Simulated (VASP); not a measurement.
YRh: single point with r2SCAN

Crystal: YRh.

```
Y Rh
1.0
     3.43889    0.00000    0.00000
     0.00000    3.43889    0.00000
     0.00000    0.00000    3.43889
Y Rh
1 1
Cartesian
  1.7194 1.7194 1.7194
  0.0000 0.0000 0.0000
```

- Program: VASP 6.6.1
- Task: single point
- Functional: r2SCAN
- Potentials or basis: VASP PAW PBE potentials, release 64 (Y_sv, Rh_pv)
- Cutoff: 520 eV
- k mesh: 10 × 10 × 10
- Occupations: fermi-dirac, width 0.1 eV
- Spin: no spin polarisation

```json
{
 "Pressure": "-2.0 GPa",
 "Band gap on the k mesh": "zero (bands 13 and 14 overlap by 0.91 eV)"
}
```

Levels at points of the mesh, in eV from the Fermi level:
```tsv
k point	band 9	band 10	band 11	band 12	band 13	band 14	band 15	band 16	band 17	band 18
(0.00, 0.00, 0.00)	-3.89	-3.89	-1.73	-1.73	-1.73	2.47	2.47	6.09	6.09	6.09
(0.50, 0.00, 0.00)	-2.91	-2.41	-1.92	-1.92	-1.42	0.41	0.69	2.55	2.55	5.30
(0.50, 0.50, 0.00)	-3.80	-2.68	-2.68	-0.63	0.31	1.70	1.70	3.10	5.52	5.52
(0.50, 0.50, 0.50)	-2.57	-2.57	-0.97	-0.97	-0.97	-0.59	-0.59	5.12	7.01	7.01
```

Wall time 110 s on 1 thread of Intel Xeon 8481C, with other jobs on the host, peak memory 0.22 GiB.

Caveat: the PAW data sets were made with another functional, which shifts forces and pressure a little.
